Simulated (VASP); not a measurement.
# BeAu (P2_13) in VASP: notebook

BeAu is run at these levels: r2SCAN; tasks: single point.

Everything below comes from runs of VASP 6.6.1. Logs are shortened: lines on timing, memory, paths and dates and some standing lists are left out, and cuts for length are marked.

### Step 1. The cell of the first run

Symmetry: P2_13, No. 198, cubic system. The conventional cell has a = 4.654 Å, b = 4.654 Å, c = 4.654 Å, α = 90.00°, β = 90.00°, γ = 90.00°. Be (site symmetry 3) has 7 Au at 2.49 Å and 6 Be at 2.88 Å within 3.3 Å. Within 3.3 Å of Au (site symmetry 3) lie 7 Be at 2.49 Å and 6 Au at 2.88 Å.

### Step 2. Single point, r2SCAN

Input file POSCAR:

```
BeAu
1.0
    4.6544449600      0.0000000000      0.0000000000
    0.0000000000      4.6544449600      0.0000000000
    0.0000000000      0.0000000000      4.6544449600
Be Au
4 4
Direct
    0.8456404000      0.8456404000      0.8456404000
    0.6543596000      0.1543596000      0.3456404000
    0.3456404000      0.6543596000      0.1543596000
    0.1543596000      0.3456404000      0.6543596000
    0.1543117600      0.1543117600      0.1543117600
    0.3456882400      0.8456882400      0.6543117600
    0.6543117600      0.3456882400      0.8456882400
    0.8456882400      0.6543117600      0.3456882400
```

Input file INCAR.step1:

```
ALGO     = Normal         # electronic algorithm
EDIFF    = 1E-4           # SCF threshold, eV
ENCUT    = 520            # plane-wave cutoff, eV
GGA      = PE             # functional
ISMEAR   = -1             # smearing method
LASPH    = T              # aspherical terms in the spheres
LCHARG   = F              # write CHGCAR
LREAL    = F              # projectors in reciprocal space
LWAVE    = T              # write WAVECAR
NBANDS   = 36             # bands
NELM     = 100            # most SCF steps
PREC     = Accurate       # precision mode
SIGMA    = 0.1            # smearing width, eV
```

Input file INCAR.step2:

```
ALGO     = Normal         # electronic algorithm
EDIFF    = 1E-6           # SCF threshold, eV
ENCUT    = 520            # plane-wave cutoff, eV
ISIF     = 2              # what is computed and relaxed
ISMEAR   = -1             # smearing method
ISTART   = 1            
LASPH    = T              # aspherical terms in the spheres
LCHARG   = T              # write CHGCAR
LELF     = T              # ELF
LMIXTAU  = T            
LREAL    = F              # projectors in reciprocal space
LVHAR    = T            
LWAVE    = F              # write WAVECAR
METAGGA  = R2SCAN         # meta-GGA
NBANDS   = 36             # bands
NELM     = 100            # most SCF steps
PREC     = Accurate       # precision mode
SIGMA    = 0.1            # smearing width, eV
```

Input file KPOINTS:

```
k-points
0
Gamma
  7 7 7
```

Potentials or basis: VASP PAW PBE potentials, release 64 (Be, Au).

The run is started by

```sh
> cat potpaw_PBE.64/Be/POTCAR potpaw_PBE.64/Au/POTCAR > POTCAR
> cp INCAR.step1 INCAR
> mpirun -np 1 vasp_std > vasp.out
> cp INCAR.step2 INCAR
> mpirun -np 1 vasp_std > vasp.out
```

OUTCAR:

```text
EDIFF = 1E-6
   ENCUT = 520
   ISIF = 2
   ISMEAR = -1
   ISTART = 1
   LASPH = T
   LREAL = F
   METAGGA = R2SCAN
   NELM = 100
   PREC = Accurate

 ion  position               nearest neighbor table
   1  0.846  0.846  0.846-   5 2.49   6 2.49   7 2.49   8 2.49   7 2.49   8 2.49   6 2.49
   2  0.654  0.154  0.346-   6 2.49   5 2.49   7 2.49   8 2.49   7 2.49   8 2.49   5 2.49
   3  0.346  0.654  0.154-   7 2.49   6 2.49   5 2.49   8 2.49   8 2.49   6 2.49   5 2.49
   4  0.154  0.346  0.654-   8 2.49   6 2.49   7 2.49   5 2.49   6 2.49   5 2.49   7 2.49
   5  0.154  0.154  0.154-   1 2.49   2 2.49   3 2.49   4 2.49   3 2.49   4 2.49   2 2.49   6 2.88
                             7 2.88   8 2.88   6 2.88   8 2.88   7 2.88
   6  0.346  0.846  0.654-   2 2.49   1 2.49   3 2.49   4 2.49   3 2.49   4 2.49   1 2.49   8 2.88
                             5 2.88   5 2.88   7 2.88   7 2.88   8 2.88
   7  0.654  0.346  0.846-   3 2.49   2 2.49   1 2.49   4 2.49   4 2.49   2 2.49   1 2.49   8 2.88
                             5 2.88   8 2.88   6 2.88   6 2.88   5 2.88
   8  0.846  0.654  0.346-   4 2.49   2 2.49   3 2.49   1 2.49   2 2.49   1 2.49   3 2.49   7 2.88
                             5 2.88   7 2.88   5 2.88   6 2.88   6 2.88

  LATTYP: Found a simple cubic cell.
 ALAT       =     4.6544449600

  Lattice vectors:

 A1 = (   4.6544449600,   0.0000000000,   0.0000000000)
 A2 = (   0.0000000000,   4.6544449600,   0.0000000000)
 A3 = (   0.0000000000,   0.0000000000,   4.6544449600)

Analysis of symmetry for initial positions (statically):
=====================================================================
 Subroutine PRICEL returns:
 Original cell was already a primitive cell.

 Routine SETGRP: Setting up the symmetry group for a
 simple cubic supercell.

 Subroutine GETGRP returns: Found 12 space group operations
 (whereof  3 operations were pure point group operations)
 out of a pool of 48 trial point group operations.

The static configuration has the point symmetry C_3 .
 The point group associated with its full space group is T   .

Analysis of symmetry for dynamics (positions and initial velocities):
=====================================================================
 Subroutine PRICEL returns:
 Original cell was already a primitive cell.

 Routine SETGRP: Setting up the symmetry group for a
 simple cubic supercell.

 Subroutine GETGRP returns: Found 12 space group operations
 (whereof  3 operations were pure point group operations)
 out of a pool of 48 trial point group operations.

[... 117 lines left out ...]
   NFREE  =      0    steps in history (QN), initial steepest desc. (CG)
   ISIF   =      2    stress and relaxation
   ISYM   =      2    0-nonsym 1-usesym 2-fastsym
   POTIM  = 0.5000    time-step for ionic-motion
   TEBEG  =    0.0;   TEEND  =   0.0 temperature during run
   PSTRESS=    0.0 pullay stress
   NELECT =      52.0000    total number of electrons
   NUPDOWN=      -1.0000    fix difference up-down
   EMIN   =  10.00;   EMAX   =-10.00  energy-range for DOS
   EFERMI =   0.00;   METHOD = LEGACY
   ISMEAR =    -1;   SIGMA  =   0.10  broadening in eV -4-tet -1-fermi 0-gaus
   EFERMI_NEDOS =   21; number of points for ismear=-14 and -15
   IALGO  =     38    algorithm
   IMIX   =      4    mixing-type and parameters
     AMIX     =   0.40;   BMIX     =  1.00
     AMIX_MAG =   1.60;   BMIX_MAG =  1.00
  volume/ion in A,a.u.               =      12.60        85.06
  Fermi-wavevector in a.u.,A,eV,Ry     =   1.312829  2.480886 23.449901  1.723519
  Thomas-Fermi vector in A             =   2.443194
   LORBIT       =      0    0 simple, 1 ext, 2 COOP (PROOUT), +10 PAW based schemes
   METAGGA = R2SCAN    functional components
   LHFCALC =     F    Hartree Fock is set to
   AEXX    =    0.0000 exact exchange contribution
   IVDW    =     0    specifies the selected vdW correction
   LEPSILON=     F    determine dielectric tensor
   LRPA    =     F    only Hartree local field effects (RPA)
 non-spin polarized calculation
  energy-cutoff  :      520.00
  volume of cell :      100.83
 maximum number of plane-waves:      2729
 NGX is ok and might be reduce to    36
   NGX = 17   NGY = 17   NGZ = 17

 number of electron      51.9999990 magnetization

 Free energy of the ion-electron system (eV)
  ---------------------------------------------------
  ext. energy  EPLUGINS =         0.00000000
  ---------------------------------------------------
  free energy    TOTEN  =      -220.86020531 eV

  energy without entropy =     -220.79806854  energy(sigma->0) =     -220.82913692

 E-fermi :   9.1322     XC(G=0): -13.0091

 val. band max:        9.0943789362   @ k =   0.2857   0.1429   0.0000
 cond. band min:       9.1463462921   @ k =  -0.2857   0.4286   0.0000
 fundamental gap:      0.0519673560
 Fermi energy:         9.1322374396

 k-point     1 :       0.0000    0.0000    0.0000
  band No.  band energies     occupation
      1      -2.4076      2.00000
      2       1.2324      2.00000
      3       1.2324      2.00000
      4       1.2324      2.00000
      5       2.0597      2.00000
      6       2.0597      2.00000
[... 925 lines left out ...]
     35      17.0846      0.00000
     36      17.1160      0.00000

------------------------ aborting loop because EDIFF is reached ----------------------------------------

  FORCE on cell =-STRESS in cart. coord.  units (eV):
  Direction    XX          YY          ZZ          XY          YZ          ZX
  --------------------------------------------------------------------------------------
  -------------------------------------------------------------------------------------
  Total        2.2744059      2.2744059      2.2744059     -0.0000000     -0.0000000      0.0000000
  in kB       36.1388934     36.1388934     36.1388934     -0.0000000     -0.0000000      0.0000000
  external PRESSURE =      36.1388934 kB  Pullay stress =       0.0000000 kB

 VOLUME and BASIS-vectors are now :
 -----------------------------------------------------------------------------
  energy-cutoff  :      520.00
  volume of cell :      100.83
      direct lattice vectors                 reciprocal lattice vectors
     4.654444960  0.000000000  0.000000000     0.214848389  0.000000000  0.000000000
     0.000000000  4.654444960  0.000000000     0.000000000  0.214848389  0.000000000
     0.000000000  0.000000000  4.654444960     0.000000000  0.000000000  0.214848389

 POSITION                                       TOTAL-FORCE (eV/Angst)
 -----------------------------------------------------------------------------------
      3.93599      3.93599      3.93599         0.009922      0.009922      0.009922
      3.04568      0.71846      1.60876        -0.009922     -0.009922      0.009922
      1.60876      3.04568      0.71846         0.009922     -0.009922     -0.009922
      0.71846      1.60876      3.04568        -0.009922      0.009922     -0.009922
      0.71824      0.71824      0.71824         0.003319      0.003319      0.003319
      1.60899      3.93621      3.04546        -0.003319     -0.003319      0.003319
      3.04546      1.60899      3.93621         0.003319     -0.003319     -0.003319
      3.93621      3.04546      1.60899        -0.003319      0.003319     -0.003319
 -----------------------------------------------------------------------------------
    total drift:                               -0.000000     -0.000000     -0.000000

  FREE ENERGIE OF THE ION-ELECTRON SYSTEM (eV)
  ---------------------------------------------------
  free  energy   TOTEN  =      -220.8602053117 eV

  energy  without entropy=     -220.7980685356  energy(sigma->0) =     -220.82913692
```

OSZICAR.step1:

```text
N       E                     dE             d eps       ncg     rms          rms(c)
DAV:   1     0.278971652111E+03    0.27897E+03   -0.25312E+04  1728   0.136E+03
DAV:   2    -0.238154832677E+02   -0.30279E+03   -0.28966E+03  1832   0.293E+02
DAV:   3    -0.341928513206E+02   -0.10377E+02   -0.10187E+02  2176   0.578E+01
DAV:   4    -0.343346169501E+02   -0.14177E+00   -0.14140E+00  2040   0.747E+00
DAV:   5    -0.343368326952E+02   -0.22157E-02   -0.22150E-02  2088   0.926E-01    0.213E+01
DAV:   6    -0.292441046340E+02    0.50927E+01   -0.18934E+01  1900   0.296E+01    0.122E+01
DAV:   7    -0.291605482339E+02    0.83556E-01   -0.71222E-01  1960   0.519E+00    0.638E+00
DAV:   8    -0.291024336685E+02    0.58115E-01   -0.20659E-02  2076   0.775E-01    0.673E-01
DAV:   9    -0.291004988003E+02    0.19349E-02   -0.42775E-03  2044   0.469E-01    0.929E-02
DAV:  10    -0.291005707419E+02   -0.71942E-04   -0.20212E-04  1652   0.779E-02
   1 F= -.29100571E+02 E0= -.29068201E+02  d E =-.647399E-01
```

It took 5.2 min on 1 thread of Oxide Virtual Turin-like, shared host; peak memory 0.22 GiB.

What came out:

* Free energy: -220.8602 eV
* Pressure: 3.6 GPa
* Largest force: 0.017 eV/Å
* Band gap on the k mesh: zero (bands 26 and 27 overlap by 1.38 eV)

Forces on the atoms (eV/Å):
```
Be   0.010  0.010  0.010
Be  -0.010 -0.010  0.010
Be   0.010 -0.010 -0.010
Be  -0.010  0.010 -0.010
Au   0.003  0.003  0.003
Au  -0.003 -0.003  0.003
Au   0.003 -0.003 -0.003
Au  -0.003  0.003 -0.003
```

Levels at points of the mesh, in eV from the Fermi level:
```tsv
k point	band 24	band 25	band 26	band 27	band 28	band 29
(0.00, 0.00, 0.00)	-2.50	-0.51	-0.51	-0.51	4.63	4.63
```

Caveat: the cell stands under pressure; the PAW data sets were made with another functional, which shifts forces and pressure a little; spin-orbit coupling is left out, which moves the levels of the heavy elements.

### Step 3. Single point, r2SCAN

This run uses another cell than the first one, of 12.86 Å³/atom.

Input file POSCAR:

```
BeAu
1.0
    4.6858948656      0.0000000000      0.0000000000
    0.0000000000      4.6858948656      0.0000000000
    0.0000000000      0.0000000000      4.6858948656
Be Au
4 4
Direct
    0.8456403964      0.8456403964      0.8456403964
    0.6543596036      0.1543596036      0.3456403964
    0.3456403964      0.6543596036      0.1543596036
    0.1543596036      0.3456403964      0.6543596036
    0.1543117603      0.1543117603      0.1543117603
    0.3456882397      0.8456882397      0.6543117603
    0.6543117603      0.3456882397      0.8456882397
    0.8456882397      0.6543117603      0.3456882397
```

Input file INCAR.step1:

```
PREC = Accurate
ENCUT = 520
ISMEAR = -1
SIGMA = 0.1
LREAL = False
LASPH = True
NELM = 60
NBANDS = 36
GGA = PE
ALGO = Normal
EDIFF = 1E-4
LWAVE = True
LCHARG = False
```

Input file INCAR.step2:

```
PREC = Accurate
ENCUT = 520
EDIFF = 1E-7
ISMEAR = -1
SIGMA = 0.1
LREAL = False
LASPH = True
NELM = 60
ALGO = Normal
ISIF = 2
LWAVE = False
LCHARG = True
METAGGA = R2SCAN
LMIXTAU = True
LELF = True
LVHAR = True
NBANDS = 36
ISTART = 1
```

Input file KPOINTS:

```
regular mesh
0
Gamma
  7 7 7
```

Potentials or basis: VASP PAW PBE potentials, release 64 (Be, Au).

The run is started by

```sh
> cat potpaw_PBE.64/Be/POTCAR potpaw_PBE.64/Au/POTCAR > POTCAR
> cp INCAR.step1 INCAR
> mpirun -np 1 vasp_std > vasp.out
> cp INCAR.step2 INCAR
> mpirun -np 1 vasp_std > vasp.out
```

OUTCAR:

```text
PREC = Accurate
   ENCUT = 520
   EDIFF = 1E-7
   ISMEAR = -1
   LREAL = False
   LASPH = True
   NELM = 60
   ISIF = 2
   METAGGA = R2SCAN
   ISTART = 1

 ion  position               nearest neighbor table
   1  0.846  0.846  0.846-   5 2.51   6 2.51   7 2.51   8 2.51   6 2.51   7 2.51   8 2.51
   2  0.654  0.154  0.346-   6 2.51   5 2.51   7 2.51   8 2.51   8 2.51   5 2.51   7 2.51
   3  0.346  0.654  0.154-   7 2.51   6 2.51   5 2.51   8 2.51   8 2.51   5 2.51   6 2.51
   4  0.154  0.346  0.654-   8 2.51   6 2.51   7 2.51   5 2.51   6 2.51   7 2.51   5 2.51
   5  0.154  0.154  0.154-   1 2.51   2 2.51   3 2.51   4 2.51   2 2.51   3 2.51   4 2.51   6 2.90
                             7 2.90   8 2.90   6 2.90   8 2.90   7 2.90
   6  0.346  0.846  0.654-   2 2.51   1 2.51   3 2.51   4 2.51   4 2.51   1 2.51   3 2.51   8 2.90
[... 1153 lines left out ...]
  external PRESSURE =       1.7304668 kB  Pullay stress =       0.0000000 kB

 VOLUME and BASIS-vectors are now :
 -----------------------------------------------------------------------------
  energy-cutoff  :      520.00
  volume of cell :      102.89
      direct lattice vectors                 reciprocal lattice vectors
     4.685894866  0.000000000  0.000000000     0.213406410  0.000000000  0.000000000
     0.000000000  4.685894866  0.000000000     0.000000000  0.213406410  0.000000000
     0.000000000  0.000000000  4.685894866     0.000000000  0.000000000  0.213406410

 POSITION                                       TOTAL-FORCE (eV/Angst)
 -----------------------------------------------------------------------------------
      3.96258      3.96258      3.96258         0.008152      0.008152      0.008152
      3.06626      0.72331      1.61963        -0.008152     -0.008152      0.008152
      1.61963      3.06626      0.72331         0.008152     -0.008152     -0.008152
      0.72331      1.61963      3.06626        -0.008152      0.008152     -0.008152
      0.72309      0.72309      0.72309        -0.002292     -0.002292     -0.002292
      1.61986      3.96281      3.06604         0.002292      0.002292     -0.002292
      3.06604      1.61986      3.96281        -0.002292      0.002292      0.002292
      3.96281      3.06604      1.61986         0.002292     -0.002292      0.002292
 -----------------------------------------------------------------------------------
    total drift:                               -0.000000     -0.000000     -0.000000

  FREE ENERGIE OF THE ION-ELECTRON SYSTEM (eV)
  ---------------------------------------------------
  free  energy   TOTEN  =      -220.8848018211 eV

  energy  without entropy=     -220.8206540043  energy(sigma->0) =     -220.85272791
```

OUTCAR.step1:

```text
PREC = Accurate
   ENCUT = 520
   ISMEAR = -1
   LREAL = False
   LASPH = True
   NELM = 60
[... 1182 lines left out ...]
      1.61986      3.96281      3.06604        -0.015433     -0.015433      0.015433
      3.06604      1.61986      3.96281         0.015433     -0.015433     -0.015433
      3.96281      3.06604      1.61986        -0.015433      0.015433     -0.015433
 -----------------------------------------------------------------------------------
    total drift:                               -0.000000     -0.000000     -0.000000

  FREE ENERGIE OF THE ION-ELECTRON SYSTEM (eV)
  ---------------------------------------------------
  free  energy   TOTEN  =       -29.1539427234 eV

  energy  without entropy=      -29.0872657530  energy(sigma->0) =      -29.12060424
```

Run time: 7.5 min. Hardware: 1 thread of Oxide Virtual Turin-like, shared host; peak memory 0.22 GiB.

What came out:

```
Free energy            : -220.8848 eV
Pressure               : 0.2 GPa
Largest force          : 0.014 eV/Å
Band gap on the k mesh : zero (bands 26 and 27 overlap by 1.40 eV)
```

Forces in eV/Å, atoms in the order of the input:
```
Be   0.008  0.008  0.008
Be  -0.008 -0.008  0.008
Be   0.008 -0.008 -0.008
Be  -0.008  0.008 -0.008
Au  -0.002 -0.002 -0.002
Au   0.002  0.002 -0.002
Au  -0.002  0.002  0.002
Au   0.002 -0.002  0.002
```

Levels at points of the mesh, in eV from the Fermi level:
```csv
k point,band 22,band 23,band 24,band 25,band 26,band 27,band 28,band 29,band 30,band 31
"(0.00, 0.00, 0.00)",-2.47,-2.47,-2.47,-0.52,-0.52,-0.52,4.57,4.57,4.92,4.92
```

Caveat: the PAW data sets were made with another functional, which shifts forces and pressure a little; spin-orbit coupling is left out, which moves the levels of the heavy elements.

### Step 4. Single point, r2SCAN

This run uses another cell than the first one, of 12.86 Å³/atom.

Input file POSCAR:

```
BeAu
1.0
    4.6858948700      0.0000000000      0.0000000000
    0.0000000000      4.6858948700      0.0000000000
    0.0000000000      0.0000000000      4.6858948700
Be Au
4 4
Direct
    0.8456404000      0.8456404000      0.8456404000
    0.6543596000      0.1543596000      0.3456404000
    0.3456404000      0.6543596000      0.1543596000
    0.1543596000      0.3456404000      0.6543596000
    0.1543117600      0.1543117600      0.1543117600
    0.3456882400      0.8456882400      0.6543117600
    0.6543117600      0.3456882400      0.8456882400
    0.8456882400      0.6543117600      0.3456882400
```

Input file INCAR.step1:

```
  ALGO = Normal
  EDIFF = 1E-4
  ENCUT = 520
  GGA = PE
  ISMEAR = -1
  LASPH = True
  LCHARG = False
  LREAL = False
  LWAVE = True
  NBANDS = 36
  NELM = 60
  PREC = Accurate
  SIGMA = 0.1
```

Input file INCAR.step2:

```
  ALGO = Normal
  EDIFF = 1E-6
  ENCUT = 520
  ISIF = 2
  ISMEAR = -1
  ISTART = 1
  LASPH = True
  LCHARG = False
  LMIXTAU = True
  LREAL = False
  LWAVE = False
  METAGGA = R2SCAN
  NBANDS = 36
  NELM = 60
  PREC = Accurate
  SIGMA = 0.1
```

Input file KPOINTS:

```
k-points
0
Gamma
  7 7 7
```

The run is started by

```sh
> cat potpaw_PBE.64/Be/POTCAR potpaw_PBE.64/Au/POTCAR > POTCAR
> cp INCAR.step1 INCAR
> mpirun -np 1 vasp_std > vasp.out
> cp INCAR.step2 INCAR
> mpirun -np 1 vasp_std > vasp.out
```

Run time: 7.2 min. Hardware: 1 thread of Oxide Virtual Turin-like, shared host; peak memory 0.22 GiB.

Results (log left out):

- Free energy: -220.8848 eV
- Pressure: 0.2 GPa
- Largest force: 0.014 eV/Å
- Band gap on the k mesh: zero (bands 26 and 27 overlap by 1.40 eV)

Forces on the atoms (eV/Å):
```
Be   0.008  0.008  0.008
Be  -0.008 -0.008  0.008
Be   0.008 -0.008 -0.008
Be  -0.008  0.008 -0.008
Au  -0.002 -0.002 -0.002
Au   0.002  0.002 -0.002
Au  -0.002  0.002  0.002
Au   0.002 -0.002  0.002
```

Levels at points of the mesh, in eV from the Fermi level:
| k point | band 24 | band 25 | band 26 | band 27 | band 28 | band 29 |
| --- | --- | --- | --- | --- | --- | --- |
| (0.00, 0.00, 0.00) | -2.47 | -0.52 | -0.52 | -0.52 | 4.57 | 4.57 |

Caveat: the PAW data sets were made with another functional, which shifts forces and pressure a little; spin-orbit coupling is left out, which moves the levels of the heavy elements.

The gap in the log of VASP goes by the Fermi energy; the results here count the filled bands.